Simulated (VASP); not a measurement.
# LiHg in VASP: settings compared

Aim: see how the results for LiHg move with the level of theory and the settings. Levels: LDA, PBE, PBEsol, RPBE, revPBE. Tasks: relaxation of the atoms.

Program: VASP 6.6.1. These are calculated values, not measurements. Logs are shortened: lines on timing, memory, paths and dates and some standing lists are left out, and cuts for length are marked.

## (1) The structure

The cell holds a slab with vacuum, 8 atoms: a = 3.287 Å, b = 3.287 Å, c = 26.505 Å, α = 90.00°, β = 90.00°, γ = 90.00°.

## (2) Relaxation of the atoms, LDA

File INCAR:

```
SYSTEM = LiHg
PREC = Accurate ; ENCUT = 520
EDIFF = 1E-6 ; ISMEAR = -1
SIGMA = 0.05 ; LREAL = .False.
LASPH = .True. ; NELM = 60
ALGO = Normal ; ISIF = 2
LWAVE = .False. ; LCHARG = .False.
LDIPOL = .True. ; IDIPOL = 3
DIPOL = 0.5 0.5 0.500 ; GGA = CA
IBRION = 2 ; NSW = 40
EDIFFG = -0.02
```

File KPOINTS:

```
regular mesh
0
Gamma
  6 6 1
  0 0 0
```

File POSCAR:

```
LiHg
1.0
    3.2870000000      0.0000000000      0.0000000000
    0.0000000000      3.2870000000      0.0000000000
    0.0000000000      0.0000000000     26.5045000000
Hg Li
4 4
Selective dynamics
Direct
    0.5000000000      0.5000000000      0.2829708163  F F F
    0.5000000000      0.5000000000      0.4069874927  F F F
    0.5000000000      0.5000000000      0.5310041691  T T T
    0.5000000000      0.5000000000      0.6550208455  T T T
    0.0000000000      0.0000000000      0.3449791545  F F F
    0.0000000000      0.0000000000      0.4689958309  F F F
    0.0000000000      0.0000000000      0.5930125073  T T T
    0.0000000000      0.0000000000      0.7170291837  T T T
```

Potentials or basis: VASP PAW LDA potentials, release 64 (Hg, Li_sv).

Started as:

```console
cat potpaw_LDA.64/Hg/POTCAR potpaw_LDA.64/Li_sv/POTCAR > POTCAR
mpirun -np 1 vasp_std > vasp.out
```

OUTCAR:

```text
SYSTEM = LiHg
   PREC = Accurate
   ENCUT = 520
   EDIFF = 1E-6
   ISMEAR = -1
   LREAL = .False.
   LASPH = .True.
   NELM = 60
   ISIF = 2
   GGA = CA
   IBRION = 2
   NSW = 40
   EDIFFG = -0.02

 ion  position               nearest neighbor table
   1  0.500  0.500  0.283-   5 2.85   5 2.85   5 2.85   5 2.85   2 3.29
   2  0.500  0.500  0.407-   5 2.85   5 2.85   5 2.85   5 2.85   6 2.85   6 2.85   6 2.85   6 2.85
                             1 3.29   3 3.29
   3  0.500  0.500  0.531-   6 2.85   7 2.85   6 2.85   7 2.85   6 2.85   7 2.85   6 2.85   7 2.85
                             4 3.29   2 3.29
   4  0.500  0.500  0.655-   7 2.85   7 2.85   7 2.85   7 2.85   8 2.85   8 2.85   8 2.85   8 2.85
                             3 3.29
   5  0.000  0.000  0.345-   2 2.85   2 2.85   2 2.85   2 2.85   1 2.85   1 2.85   1 2.85   1 2.85

   6  0.000  0.000  0.469-   2 2.85   3 2.85   2 2.85   3 2.85   2 2.85   3 2.85   2 2.85   3 2.85

   7  0.000  0.000  0.593-   4 2.85   4 2.85   4 2.85   4 2.85   3 2.85   3 2.85   3 2.85   3 2.85

   8  0.000  0.000  0.717-   4 2.85   4 2.85   4 2.85   4 2.85

  LATTYP: Found a simple tetragonal cell.
 ALAT       =     3.2870000000
 C/A-ratio  =     8.0634317006

  Lattice vectors:

 A1 = (   3.2870000000,   0.0000000000,   0.0000000000)
 A2 = (   0.0000000000,   3.2870000000,   0.0000000000)
 A3 = (   0.0000000000,   0.0000000000,  26.5045000000)

Analysis of symmetry for initial positions (statically):
=====================================================================
 Subroutine PRICEL returns:
 Original cell was already a primitive cell.

 Routine SETGRP: Setting up the symmetry group for a
 simple tetragonal supercell.

 Subroutine GETGRP returns: Found  8 space group operations
 (whereof  8 operations were pure point group operations)
 out of a pool of 16 trial point group operations.

The static configuration has the point symmetry C_4v.

Analysis of symmetry for dynamics (positions and initial velocities):
=====================================================================
 Subroutine PRICEL returns:
 Original cell was already a primitive cell.

 Routine SETGRP: Setting up the symmetry group for a
 simple tetragonal supercell.

 Subroutine GETGRP returns: Found  8 space group operations
 (whereof  8 operations were pure point group operations)
 out of a pool of 16 trial point group operations.
[... 138 lines left out ...]
   LHFCALC =     F    Hartree Fock is set to
   AEXX    =    0.0000 exact exchange contribution
   IVDW    =     0    specifies the selected vdW correction
   LEPSILON=     F    determine dielectric tensor
   LRPA    =     F    only Hartree local field effects (RPA)
 conjugate gradient relaxation of ions
 non-spin polarized calculation
  energy-cutoff  :      520.00
  volume of cell :      286.36
 maximum number of plane-waves:      7800
   NGX = 13   NGY = 13   NGZ = 99

 dipolmoment           0.000000      0.000000      0.122859 electrons x Angstroem

--------------------------------------- Ionic step        1  -------------------------------------------

 number of electron      60.0000019 magnetization

 Free energy of the ion-electron system (eV)
  ---------------------------------------------------
  ext. energy  EPLUGINS =         0.00000000
  ---------------------------------------------------
  free energy    TOTEN  =       -14.57404724 eV

  energy without entropy =      -14.54359827  energy(sigma->0) =      -14.55882276

------------------------ aborting loop because EDIFF is reached ----------------------------------------

  FORCE on cell =-STRESS in cart. coord.  units (eV):
  Direction    XX          YY          ZZ          XY          YZ          ZX
  --------------------------------------------------------------------------------------
  -------------------------------------------------------------------------------------
  Total       -4.0602727     -4.0602727     -1.4272460      0.0000000      0.0000000     -0.0000000
  in kB      -22.7167792    -22.7167792     -7.9852845      0.0000000      0.0000000     -0.0000000
  external PRESSURE =     -17.8062810 kB  Pullay stress =       0.0000000 kB
[... 107 lines left out ...]
  FREE ENERGIE OF THE ION-ELECTRON SYSTEM (eV)
  ---------------------------------------------------
  free  energy   TOTEN  =       -14.5847720692 eV

  energy  without entropy=      -14.5530367876  energy(sigma->0) =      -14.56890443

[... ionic steps 4 to 14 ...]

--------------------------------------- Ionic step       15  -------------------------------------------

 number of electron      60.0000023 magnetization

------------------------ aborting loop because EDIFF is reached ----------------------------------------
[... 79 lines left out ...]
--------------------------------------- Ionic step       17  -------------------------------------------

 number of electron      60.0000018 magnetization

 dipolmoment           0.000000      0.000000     -0.085350 electrons x Angstroem

 Free energy of the ion-electron system (eV)
  ---------------------------------------------------
  ext. energy  EPLUGINS =         0.00000000
  ---------------------------------------------------
  free energy    TOTEN  =       -14.62104004 eV

  energy without entropy =      -14.59503364  energy(sigma->0) =      -14.60803684

 E-fermi :  -0.4201     XC(G=0):  -5.7531

 val. band max:       -0.4330928833   @ k =   0.3333   0.1667   0.0000
 cond. band min:      -0.3062158422   @ k =   0.3333   0.0000   0.0000
 fundamental gap:      0.1268770411
 Fermi energy:        -0.4201103171

 k-point     1 :       0.0000    0.0000    0.0000
  band No.  band energies     occupation
      1     -46.4420      2.00000
      2     -45.9768      2.00000
      3     -45.7480      2.00000
      4     -45.6799      2.00000
      5      -8.7672      2.00000
      6      -8.6051      2.00000
[... 379 lines left out ...]
     35       1.7712      0.00000
     36       1.7712      0.00000

------------------------ aborting loop because EDIFF is reached ----------------------------------------

 vacuum level on the upper side and lower side of the slab       (xc-potential included)        -0.837         0.554

  FORCE on cell =-STRESS in cart. coord.  units (eV):
  Direction    XX          YY          ZZ          XY          YZ          ZX
  --------------------------------------------------------------------------------------
  -------------------------------------------------------------------------------------
  Total       -2.7744791     -2.7744791     -0.4449862      0.0000000      0.0000000      0.0000000
  in kB      -15.5229054    -15.5229054     -2.4896489      0.0000000      0.0000000      0.0000000
  external PRESSURE =     -11.1784866 kB  Pullay stress =       0.0000000 kB
[... 23 lines left out ...]
  FREE ENERGIE OF THE ION-ELECTRON SYSTEM (eV)
  ---------------------------------------------------
  free  energy   TOTEN  =       -14.6210400363 eV

  energy  without entropy=      -14.5950336368  energy(sigma->0) =      -14.60803684

 reached required accuracy - stopping structural energy minimisation

 vacuum level on the upper side and lower side of the slab         2.528         3.947
```

OSZICAR:

```text
N       E                     dE             d eps       ncg     rms          rms(c)
DAV:   1     0.486563159920E+03    0.48656E+03   -0.26863E+04   720   0.154E+03
DAV:   2     0.272911675698E+02   -0.45927E+03   -0.44337E+03   772   0.407E+02
DAV:   3    -0.993558013629E+01   -0.37227E+02   -0.36754E+02   972   0.101E+02
[... 221 lines left out ...]
DAV:   3    -0.146211702241E+02    0.52384E-03   -0.10481E-02   800   0.560E-01    0.472E-02
DAV:   4    -0.146210543895E+02    0.11583E-03   -0.13183E-03   900   0.210E-01    0.286E-02
DAV:   5    -0.146210420238E+02    0.12366E-04   -0.11534E-04   808   0.654E-02    0.111E-02
DAV:   6    -0.146210407421E+02    0.12817E-05   -0.32802E-05   876   0.335E-02    0.586E-03
DAV:   7    -0.146210400363E+02    0.70586E-06   -0.47972E-06   756   0.156E-02
  17 F= -.14621040E+02 E0= -.14608037E+02  d E =-.627645E-03
```

It took 17 min on 1 thread of Intel Xeon Platinum 8375C at 2.90GHz (Ice Lake), shared host; peak memory 0.31 GiB.

What came out:

- Free energy: -14.6210 eV
- Energy gained by relaxing: 5.9 meV/atom
- Ionic steps: 17
- Band gap on the k mesh: none (metal or under the smearing width)

Step by step:
```
step  energy change (eV)  largest force (eV/Å)  pressure (GPa)
   1              0.0000                0.2339           -1.78
   2             -0.0031                0.2179           -1.77
   3             -0.0107                0.2053           -1.74
   4             -0.0175                0.2116           -1.66
   5             -0.0197                0.2121           -1.63
   6             -0.0246                0.2129           -1.57
   7             -0.0266                0.2150           -1.42
   8             -0.0273                0.2139           -1.48
   9             -0.0301                0.2151           -1.44
  10             -0.0360                0.2180           -1.32
  11             -0.0295                0.3357           -1.05
  12             -0.0370                0.2197           -1.27
  13             -0.0401                0.2195           -1.24
  14             -0.0457                0.2137           -1.16
  15             -0.0379                0.2667           -0.95
  16             -0.0464                0.2078           -1.12
  17             -0.0470                0.2047           -1.12
```

Final structure:
```xyz
8
Lattice="3.2870 0.0000 0.0000 0.0000 3.2870 0.0000 0.0000 0.0000 26.5045" Properties=species:S:1:pos:R:3 pbc="T T T"
Hg    1.6435    1.6435    7.5000
Hg    1.6435    1.6435   10.7870
Hg    1.6435    1.6435   13.9965
Hg    1.6435    1.6435   17.1033
Li    0.0000    0.0000    9.1435
Li    0.0000    0.0000   12.4305
Li    0.0000    3.2870   15.5225
Li    3.2870    3.2870   18.5557
```

Levels at points of the mesh, in eV from the Fermi level:
```
           k point  band 27  band 28  band 29  band 30  band 31  band 32  band 33  band 34
(0.00, 0.00, 0.00)    -6.16    -4.98    -1.97    -0.52     0.90     2.25     3.20     4.21
(0.50, 0.00, 0.00)    -3.58    -2.49    -2.39    -2.01    -1.43    -0.72    -0.33     1.83
(0.50, 0.50, 0.00)    -1.10    -1.10    -0.56    -0.24    -0.24     0.57     0.93     0.93
```

Caveat: the cutoff is under 1.25 times the usual one of these potentials, so pressure, stress and relaxed cells hold a basis-set (Pulay) error.

## (3) Relaxation of the atoms, PBE

Edit INCAR of step 2 so:

```diff
@@ -8,3 +8,3 @@
 LDIPOL = .True. ; IDIPOL = 3
-DIPOL = 0.5 0.5 0.500 ; GGA = CA
+DIPOL = 0.5 0.5 0.500 ; GGA = PE
 IBRION = 2 ; NSW = 40
```

KPOINTS is that of step 2.

POSCAR is that of step 2.

Potentials or basis: VASP PAW PBE potentials, release 64 (Hg, Li_sv).

Started as:

```console
cat potpaw_PBE.64/Hg/POTCAR potpaw_PBE.64/Li_sv/POTCAR > POTCAR
mpirun -np 1 vasp_std > vasp.out
```

Wall time 14 min (1 thread of Intel Xeon Platinum 8375C at 2.90GHz (Ice Lake), shared host); peak memory 0.39 GiB.

Results (log left out):

```yaml
Free_energy: -10.5743 eV
Energy_gained_by_relaxing: 5.4 meV/atom
Ionic_steps: 13
Band_gap_on_the_k_mesh: none (metal or under the smearing width)
```

The path:
```csv
step,energy change (eV),largest force (eV/Å),pressure (GPa)
1,0.0000,0.2376,0.45
2,-0.0026,0.2378,0.45
3,-0.0084,0.2379,0.45
4,-0.0115,0.2380,0.44
5,-0.0118,0.2378,0.44
6,-0.0135,0.2380,0.43
7,-0.0183,0.2382,0.39
8,-0.0259,0.2384,0.31
9,-0.0331,0.2414,0.19
10,-0.0369,0.2452,0.14
11,-0.0417,0.2537,0.00
12,-0.0425,0.2541,-0.01
13,-0.0430,0.2542,-0.04
```

Final structure:
```xyz
8
Lattice="3.2870 0.0000 0.0000 0.0000 3.2870 0.0000 0.0000 0.0000 26.5045" Properties=species:S:1:pos:R:3 pbc="T T T"
Hg    1.6435    1.6435    7.5000
Hg    1.6435    1.6435   10.7870
Hg    1.6435    1.6435   14.2336
Hg    1.6435    1.6435   17.7700
Li    0.0000    0.0000    9.1435
Li    0.0000    0.0000   12.4305
Li    0.0000    0.0000   15.9715
Li    0.0000    0.0000   19.3514
```

Levels at points of the mesh, in eV from the Fermi level:
```tsv
k point	band 28	band 29	band 30	band 31	band 32	band 33
(0.00, 0.00, 0.00)	-5.24	-2.17	-0.91	0.49	1.75	2.90
(0.50, 0.00, 0.00)	-2.52	-2.35	-2.03	-1.52	-0.71	-0.40
(0.50, 0.50, 0.00)	-0.74	-0.56	-0.16	-0.16	0.42	0.92
```

Caveat: the cutoff is under 1.25 times the usual one of these potentials, so pressure, stress and relaxed cells hold a basis-set (Pulay) error.

## (4) Relaxation of the atoms, PBEsol

Edit INCAR of step 3 so:

```diff
@@ -8,3 +8,3 @@
 LDIPOL = .True. ; IDIPOL = 3
-DIPOL = 0.5 0.5 0.500 ; GGA = PE
+DIPOL = 0.5 0.5 0.500 ; GGA = PS
 IBRION = 2 ; NSW = 40
```

KPOINTS is that of step 3.

POSCAR is that of step 3.

Started as:

```console
cat potpaw_PBE.64/Hg/POTCAR potpaw_PBE.64/Li_sv/POTCAR > POTCAR
mpirun -np 1 vasp_std > vasp.out
```

Wall time 7.8 min (1 thread of Intel Xeon Platinum 8375C at 2.90GHz (Ice Lake), shared host); peak memory 0.39 GiB.

The run converged. Its results:

```
Free energy               : -12.5241 eV
Energy gained by relaxing : 0.8 meV/atom
Ionic steps               : 7
Band gap on the k mesh    : none (metal or under the smearing width)
```

Step by step:
| step | energy change (eV) | largest force (eV/Å) | pressure (GPa) |
| --- | --- | --- | --- |
| 1 | 0.0000 | 0.2038 | -0.76 |
| 2 | -0.0013 | 0.2049 | -0.76 |
| 3 | -0.0041 | 0.2073 | -0.75 |
| 4 | -0.0049 | 0.2128 | -0.72 |
| 5 | -0.0054 | 0.2106 | -0.73 |
| 6 | -0.0056 | 0.2114 | -0.73 |
| 7 | -0.0060 | 0.2124 | -0.72 |

Final structure:
```yaml
crystal:
  lattice:
    - [3.28700, 0.00000, 0.00000]
    - [0.00000, 3.28700, 0.00000]
    - [0.00000, 0.00000, 26.50450]
  atoms:
    - { symbol: Hg, position: [0.50000, 0.50000, 0.28297] }
    - { symbol: Hg, position: [0.50000, 0.50000, 0.40699] }
    - { symbol: Hg, position: [0.50000, 0.50000, 0.53209] }
    - { symbol: Hg, position: [0.50000, 0.50000, 0.65662] }
    - { symbol: Li, position: [0.00000, 0.00000, 0.34498] }
    - { symbol: Li, position: [0.00000, 0.00000, 0.46900] }
    - { symbol: Li, position: [0.00000, 0.00000, 0.59338] }
    - { symbol: Li, position: [0.00000, 0.00000, 0.71510] }
```

Levels at points of the mesh, in eV from the Fermi level:
```csv
k point,band 28,band 29,band 30,band 31,band 32,band 33
"(0.00, 0.00, 0.00)",-5.13,-2.11,-0.74,0.67,2.01,3.10
"(0.50, 0.00, 0.00)",-2.48,-2.47,-2.06,-1.53,-0.74,-0.39
"(0.50, 0.50, 0.00)",-0.94,-0.59,-0.23,-0.23,0.47,0.90
```

Caveat: the cutoff is under 1.25 times the usual one of these potentials, so pressure, stress and relaxed cells hold a basis-set (Pulay) error; the PAW data sets were made with another functional, which shifts forces and pressure a little.

(Continued in part 2 of 2.)
